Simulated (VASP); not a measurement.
# A VASP study of Ba2TeSe (RPBE): structure first, properties next

What structure does Ba2TeSe take at this level, and what are its properties? The steps: rough relaxation of the start cell, full relaxation (RPBE), single point with fields (RPBE), band structure (RPBE), density of states (RPBE), band structure (RPBE + SOC), field gradients at the nuclei (RPBE), band structure (r2SCAN) and total and projected DOS (RPBE) with a changed input. The cell is invented: it takes the structure of a Materials Project entry for TePb2Se (space group 166 there), with some of its atoms replaced by other elements, volume scaled by an estimate. It may not be a known or stable phase.

Program: VASP 6.6.1. Level of theory: RPBE; plane waves and PAW (Ba_sv, Te, Se), in the first sound run; inputs show where later runs differ. Results are calculated unless marked as measured.

The structure was built from a prototype and need not be the compound's stable phase.

## 1. Set-up

Before any relaxation, the start is as follows. Symmetry: R-3m, No. 166, trigonal system. The conventional cell has a = 4.572 Å, b = 4.572 Å, c = 22.388 Å, α = 90.00°, β = 90.00°, γ = 120.00°. Nearest to Ba lie 3 Se at 3.17 Å and 3 Te at 3.30 Å. Nearest to Te lie 6 Ba at 3.30 Å. Se has 6 Ba at 3.17 Å nearest. It derives from TePb2Se. It takes the structure of a Materials Project entry for TePb2Se (space group 166 there), with some of its atoms replaced by other elements, volume scaled by an estimate. Farther neighbours and most contacts between anions are not listed.

## 2. Rough relaxation of the start cell

The start is only an estimate, so a cheap relaxation brings it near a minimum before any careful run. RPBE by itself binds more weakly than PBE and expands cells.

Contents of INCAR:

```
SYSTEM = Ba2TeSe
PREC = Normal
ENCUT = 400
EDIFF = 1E-05
NELM = 60
ISMEAR = 0
SIGMA = 0.05
LREAL = .FALSE.
ALGO = Fast
GGA = RP
NBANDS = 22
LORBIT = 11
LWAVE = .FALSE.
LCHARG = .FALSE.
KPAR = 2
IBRION = 2
NSW = 40
ISIF = 3
EDIFFG = -0.04
```

Contents of POSCAR:

```
Ba2TeSe
1.0
    2.2861760000      1.3199240000      7.4625500000
   -2.2861760000      1.3199240000      7.4625500000
    0.0000000000     -2.6398480000      7.4625500000
Ba Te Se
2 1 1
Direct
    0.7446973700      0.7446973700      0.7446973700
    0.2553026300      0.2553026300      0.2553026300
    0.5000000000      0.5000000000      0.5000000000
    0.0000000000      0.0000000000      0.0000000000
```

Contents of KPOINTS:

```
Automatic mesh
0
Gamma
4 4 4
0 0 0
```

Potentials, in the order of the species: Ba_sv, Te and Se (PBE family, release 64).

Run with:

```bash
$ mpirun -np 2 vasp_std
```

The program printed:

```text
[banner, memory and clock lines left out]
running    2 mpi-ranks, on    1 nodes
 distrk:  each k-point on    1 cores,    2 groups
 distr:  one band on    1 cores,    1 groups

 POSCAR found type information on POSCAR BaTeSe
 POSCAR found :  3 types and       4 ions
|                                                                             |
|               ----> ADVICE to this user running VASP <----                  |
|                                                                             |
|     You enforced a specific xc type in the INCAR file but a different       |
|     [... a line on the potential file left out ...]
|     I HOPE YOU KNOW WHAT YOU ARE DOING!                                     |
|                                                                             |

 LDA part: xc-table for (Slater+PW92), standard interpolation
 POSCAR, INCAR and KPOINTS ok, starting setup
 FFT: planning ... GRIDC
 FFT: planning ... GRID_SOFT
 FFT: planning ... GRID
 WAVECAR not read
 entering main loop
       N       E                     dE             d eps       ncg     rms          rms(c)
DAV:   1     0.187009241189E+03    0.18701E+03   -0.11735E+04   572   0.101E+03
DAV:   2    -0.330711625469E+01   -0.19032E+03   -0.17826E+03   770   0.212E+02
DAV:   3    -0.158468856060E+02   -0.12540E+02   -0.12444E+02   756   0.577E+01
DAV:   4    -0.162797663939E+02   -0.43288E+00   -0.43243E+00   906   0.952E+00
DAV:   5    -0.162852214070E+02   -0.54550E-02   -0.54547E-02   704   0.103E+00    0.708E+00
RMM:   6    -0.159806748591E+02    0.30455E+00   -0.56127E-01   573   0.257E+00    0.460E+00
RMM:   7    -0.160327217774E+02   -0.52047E-01   -0.78793E-01   658   0.338E+00    0.126E+00
RMM:   8    -0.160276220828E+02    0.50997E-02   -0.11478E-01   582   0.143E+00    0.326E-01
RMM:   9    -0.160304780468E+02   -0.28560E-02   -0.15756E-02   654   0.635E-01    0.191E-01
RMM:  10    -0.160320404960E+02   -0.15624E-02   -0.43010E-03   676   0.314E-01    0.943E-02
RMM:  11    -0.160321834477E+02   -0.14295E-03   -0.18460E-03   676   0.186E-01    0.393E-02
RMM:  12    -0.160322442478E+02   -0.60800E-04   -0.43394E-04   682   0.787E-02    0.142E-02
RMM:  13    -0.160322641919E+02   -0.19944E-04   -0.14257E-04   606   0.419E-02    0.118E-02
RMM:  14    -0.160322686802E+02   -0.44884E-05   -0.61932E-05   550   0.257E-02
   1 F= -.16032269E+02 E0= -.16032269E+02  d E =-.160323E+02
 curvature:   0.00 expect dE= 0.000E+00 dE for cont linesearch  0.000E+00
 trial: gam= 0.00000 g(F)=  0.138E-04 g(S)=  0.298E+01 ort = 0.000E+00 (trialstep = 0.100E+01)
 search vector abs. value=  0.298E+01
 bond charge predicted
       N       E                     dE             d eps       ncg     rms          rms(c)
DAV:   1    -0.285851713221E+02   -0.12553E+02   -0.34462E+02   584   0.103E+02    0.153E+01
RMM:   2    -0.196666319395E+02    0.89185E+01   -0.18275E+01   598   0.251E+01    0.794E+00
RMM:   3    -0.167724668379E+02    0.28942E+01   -0.15401E+01   596   0.203E+01    0.224E+00
RMM:   4    -0.168816755748E+02   -0.10921E+00   -0.17064E+00   641   0.567E+00    0.189E+00
RMM:   5    -0.168720039915E+02    0.96716E-02   -0.51123E-01   645   0.322E+00    0.599E-01
RMM:   6    -0.168908674909E+02   -0.18863E-01   -0.14692E-01   737   0.122E+00    0.305E-01
RMM:   7    -0.168953859449E+02   -0.45185E-02   -0.34152E-02   776   0.623E-01    0.169E-01
RMM:   8    -0.168972145609E+02   -0.18286E-02   -0.10803E-02   811   0.365E-01    0.592E-02
RMM:   9    -0.168978113646E+02   -0.59680E-03   -0.44864E-03   775   0.241E-01    0.291E-02
RMM:  10    -0.168980383689E+02   -0.22700E-03   -0.18811E-03   785   0.134E-01    0.237E-02
RMM:  11    -0.168981301192E+02   -0.91750E-04   -0.72777E-04   713   0.857E-02    0.245E-02
RMM:  12    -0.168981531206E+02   -0.23001E-04   -0.28292E-04   649   0.534E-02    0.146E-02
RMM:  13    -0.168981651723E+02   -0.12052E-04   -0.10977E-04   535   0.340E-02    0.117E-02
RMM:  14    -0.168981745807E+02   -0.94083E-05   -0.10053E-04   626   0.450E-02    0.700E-03
RMM:  15    -0.168981766181E+02   -0.20374E-05   -0.39967E-05   419   0.211E-02
   2 F= -.16898177E+02 E0= -.16898177E+02  d E =-.865908E+00
[... from here on, the cycles between the ionic steps are left out ...]
   3 F= -.16988764E+02 E0= -.16988764E+02  d E =-.956495E+00
   4 F= -.16988958E+02 E0= -.16988958E+02  d E =-.956689E+00
   5 F= -.16988567E+02 E0= -.16988567E+02  d E =-.956298E+00
   6 F= -.16989878E+02 E0= -.16989878E+02  d E =-.131128E-02
   7 F= -.16990372E+02 E0= -.16990372E+02  d E =-.180535E-02
   8 F= -.16989578E+02 E0= -.16989578E+02  d E =-.101181E-02
   9 F= -.16990408E+02 E0= -.16990408E+02  d E =-.184101E-02
  10 F= -.16990413E+02 E0= -.16990413E+02  d E =-.184592E-02
 curvature:  -0.48 expect dE=-0.290E-03 dE for cont linesearch -0.329E-06
 trial: gam= 0.34654 g(F)=  0.178E-03 g(S)=  0.420E-03 ort = 0.333E-04 (trialstep = 0.116E+01)
 search vector abs. value=  0.818E-03
 bond charge predicted
       N       E                     dE             d eps       ncg     rms          rms(c)
DAV:   1    -0.169918328154E+02   -0.14203E-02   -0.91899E-02   590   0.156E+00    0.180E-01
RMM:   2    -0.169910589509E+02    0.77386E-03   -0.37336E-03   592   0.337E-01    0.792E-02
RMM:   3    -0.169908280568E+02    0.23089E-03   -0.12926E-03   591   0.183E-01    0.269E-02
RMM:   4    -0.169908378614E+02   -0.98046E-05   -0.20884E-04   665   0.637E-02    0.230E-02
RMM:   5    -0.169908385036E+02   -0.64219E-06   -0.29486E-05   413   0.252E-02
  11 F= -.16990839E+02 E0= -.16990839E+02  d E =-.425935E-03
 trial-energy change:   -0.000426  1 .order   -0.000487   -0.000706   -0.000268
 step:   1.8632(harm=  1.8632)  dis= 0.00722  next Energy=   -16.990981 (dE=-0.568E-03)
 reached required accuracy - stopping structural energy minimisation
```

Wall time 58 s (2 MPI ranks of Intel Xeon 6975P-C (Granite Rapids), shared host); peak memory 0.49 GiB; 1.9 min of CPU time.

The logs omit lines about the potential files and the build; timing stands in the text.

Parts of OUTCAR (step 2):

```text
ion  position               nearest neighbor table
   1  0.745  0.745  0.745-   4 3.17   4 3.17   4 3.17   3 3.30   3 3.30   3 3.30   2 4.38   2 4.38
                             2 4.38
   2  0.255  0.255  0.255-   4 3.17   4 3.17   4 3.17   3 3.30   3 3.30   3 3.30   1 4.38   1 4.38
                             1 4.38
   3  0.500  0.500  0.500-   2 3.30   1 3.30   2 3.30   2 3.30   1 3.30   1 3.30
   4  0.000  0.000  0.000-   1 3.17   2 3.17   1 3.17   1 3.17   2 3.17   2 3.17

  LATTYP: Found a trigonal (rhomboedric) cell.
 ALAT       =     7.9157092273
 COS(alpha) =     0.8331717274

 Subroutine GETGRP returns: Found 12 space group operations
 (whereof 12 operations were pure point group operations)

The static configuration has the point symmetry D_3d.

 Found     13 irreducible k-points:

   k-points           NKPTS =     13   k-points in BZ     NKDIM =     13   number of bands    NBANDS=     22

   dimension x,y,z NGX =    40 NGY =   40 NGZ =   40
   dimension x,y,z NGXF=    80 NGYF=   80 NGZF=   80

   ENCUT  =  400.0 eV  29.40 Ry    5.42 a.u.  12.91 12.91 12.91*2*pi/ulx,y,z

   NELECT =      32.0000    total number of electrons

 k-points in reciprocal lattice and weights: Automatic mesh
   0.00000000  0.00000000  0.00000000       0.016
   0.25000000 -0.00000000  0.00000000       0.094
   0.50000000 -0.00000000  0.00000000       0.047
   0.25000000  0.25000000  0.00000000       0.094
   0.50000000  0.25000000  0.00000000       0.188
  -0.25000000  0.25000000  0.00000000       0.094
   0.50000000  0.50000000  0.00000000       0.047
   0.25000000  0.25000000  0.25000000       0.031
   0.50000000  0.25000000  0.25000000       0.094
  -0.25000000  0.25000000  0.25000000       0.094
   0.50000000  0.50000000  0.25000000       0.094
  -0.25000000  0.50000000  0.25000000       0.094
   0.50000000  0.50000000  0.50000000       0.016

 average (electrostatic) potential at core
       1 -37.8004       2 -37.8004       3 -90.9073       4 -54.9435

 E-fermi :   1.8716

 k-point     1 :       0.0000    0.0000    0.0000
  band No.  band energies     occupation
    ...
     12       0.4611      2.00000
     13       0.4611      2.00000
     14       1.4856      2.00000
     15       1.5974      2.00000
     16       1.5974      2.00000
     17       4.3096      0.00000
     18       4.8079      0.00000
     19       4.8079      0.00000
     20       4.8128      0.00000
     21       5.4029      0.00000
    ...

 k-point     2 :       0.2500   -0.0000    0.0000
  band No.  band energies     occupation
    ...
     12       0.3139      2.00000
     13       0.5487      2.00000
     14       0.7300      2.00000
     15       1.0988      2.00000
     16       1.2928      2.00000
     17       4.4766      0.00000
     18       5.1667      0.00000
     19       5.4655      0.00000
     20       5.7323      0.00000
     21       5.7545      0.00000
    ...

 k-point     3 :       0.5000   -0.0000    0.0000
  band No.  band energies     occupation
    ...
     12       0.2167      2.00000
     13       0.5860      2.00000
     14       0.6174      2.00000
     15       0.7220      2.00000
     16       1.0701      2.00000
     17       4.4321      0.00000
     18       4.6314      0.00000
     19       6.3710      0.00000
     20       6.7265      0.00000
     21       6.7977      0.00000
    ...

  Total        0.0323851      0.0323851      0.0535925      0.0000000      0.0000000      0.0000000
  in kB        0.3048986      0.3048984      0.5045622      0.0000000      0.0000000      0.0000000
  external PRESSURE =       0.3714531 kB  Pullay stress =       0.0000000 kB

  energy-cutoff  :      400.00
  volume of cell :      170.18
      direct lattice vectors                 reciprocal lattice vectors
     2.466681426  1.424138779  8.073903663     0.202701490  0.117029793  0.041285275
    -2.466681426  1.424138779  8.073903663    -0.202701490  0.117029793  0.041285275
    -0.000000000 -2.848277558  8.073903663     0.000000000 -0.234059586  0.041285275

 POSITION                                       TOTAL-FORCE (eV/Angst)
 -----------------------------------------------------------------------------------
     -0.00000      0.00000     18.05314        -0.000000     -0.000000      0.016070
     -0.00000      0.00000      6.16857         0.000000      0.000000     -0.016070
     -0.00000      0.00000     12.11086        -0.000000     -0.000000     -0.000000
     -0.00000      0.00000     24.22171        -0.000000     -0.000000     -0.000000
 -----------------------------------------------------------------------------------
    total drift:                                0.000000      0.000000      0.000000

  FREE ENERGIE OF THE ION-ELECTRON SYSTEM (eV)
  ---------------------------------------------------
  free  energy   TOTEN  =       -16.9908385036 eV

  energy  without entropy=      -16.9908385036  energy(sigma->0) =      -16.99083850

 reached required accuracy - stopping structural energy minimisation

 total charge
# of ion       s       p       d       tot
------------------------------------------
    1        2.008   5.625   0.235   7.868
    2        2.008   5.625   0.235   7.868
    3        1.335   2.130   0.003   3.467
    4        1.432   2.420   0.002   3.854
--------------------------------------------------
tot          6.782  15.800   0.475  23.057

[... 3 further parts left out ...]
```

The gap is read on the k-mesh alone, so it is an upper bound where the band edges lie off the mesh, and a coarse mesh can show a gap where there is none. Harder data sets than Ba_sv exist (the GW ones), and pressures, volumes and forces can shift noticeably with them. This relaxation is a rough one on cheap settings, only to bring the start near its minimum. The PAW data sets were made with PBE, which is usual practice but a small mismatch for other functionals. After so large a change of volume the plane waves of the start cell no longer fit, so the final stress carries a basis-set error. The run keeps the 12 symmetry operations of its start, so it cannot find a distortion of lower symmetry.

Relaxation path:

| step | energy less that of the first step (eV) | largest force (eV/Å) | pressure (GPa) | volume (Å³) |
| --- | --- | --- | --- | --- |
| 1 | 0.0000 | 0.0120 | 10.76 | 135.11 |
| 2 | -0.8659 | 0.1276 | -1.89 | 184.52 |
| 3 | -0.9565 | 0.1052 | 0.10 | 169.59 |
| 4 | -0.9567 | 0.1063 | 0.02 | 170.33 |
| 5 | -0.9563 | 0.1076 | -0.11 | 171.09 |
| 6 | -0.9576 | 0.0781 | -0.04 | 170.43 |
| 7 | -0.9581 | 0.0469 | 0.03 | 169.85 |
| 8 | -0.9573 | 0.0084 | 0.26 | 168.70 |
| 9 | -0.9581 | 0.0381 | 0.16 | 169.59 |
| 10 | -0.9581 | 0.0430 | 0.10 | 169.70 |
| 11 | -0.9586 | 0.0161 | 0.04 | 170.18 |

| conventional cell, symmetrised | before | after | change |
| --- | --- | --- | --- |
| a (Å) | 4.572 | 4.933 | +7.9 % |
| b (Å) | 4.572 | 4.933 | +7.9 % |
| c (Å) | 22.388 | 24.222 | +8.2 % |
| volume (Å³/atom) | 33.78 | 42.54 | +26.0 % |

The atoms that moved most (Å, as changes of fractional coordinates times the final cell):

| atom | dx | dy | dz | length |
| --- | --- | --- | --- | --- |
| Ba1 | 0.000 | 0.000 | 0.015 | 0.015 |
| Ba2 | 0.000 | 0.000 | -0.015 | 0.015 |

Final coordinates:

```
Ba Te Se
1.0
     2.46668    1.42414    8.07390
    -2.46668    1.42414    8.07390
     0.00000   -2.84828    8.07390
Ba Te Se
2 1 1
Direct
  0.74533 0.74533 0.74533
  0.25467 0.25467 0.25467
  0.50000 0.50000 0.50000
  0.00000 0.00000 0.00000
```

Numbers from this step:

```yaml
electrons: 32
bands: 22
irreducible_k_points: 13
symmetry_operations: 12
free_energy_toten: -16.99 eV
fermi_energy: 1.872 eV
pressure: 0.03715 GPa
metallic_judged_on_the_points_sampled: no
valence_top_at_k: 0, 0, 0
conduction_bottom_at_k: 0.5, 0.5, 0
least_direct_gap_at_k: 0.5, 0.5, 0
scf_cycles_over_all_ionic_steps: 81
gap_on_the_k_mesh: 1.858 eV
least_direct_gap_on_the_k_mesh: 2.192 eV
```

It ends with a largest force of 0.016 eV/Å and a pressure of 0.04 GPa.

(Continued in part 2 of 5.)

[Lines on the potential files, build, host, timing and source positions are cut from VASP's logs without a mark.]

[Logs are printed without paths, hosts, clocks, repeated set-up lines and the standing remarks that a program may print on its own settings, such as how far it seeks lower states.]

[Hosts, paths, dates, database ids (printed as entryN), source tags and the programs' standing remarks are cut or masked in the printed files.]

[A measured line is paired with the nearest computed mode of its activity, which favours agreement.]

[In band tables of VASP the shares of atoms and orbitals are scaled to a sum of 1 inside the atoms' spheres.]
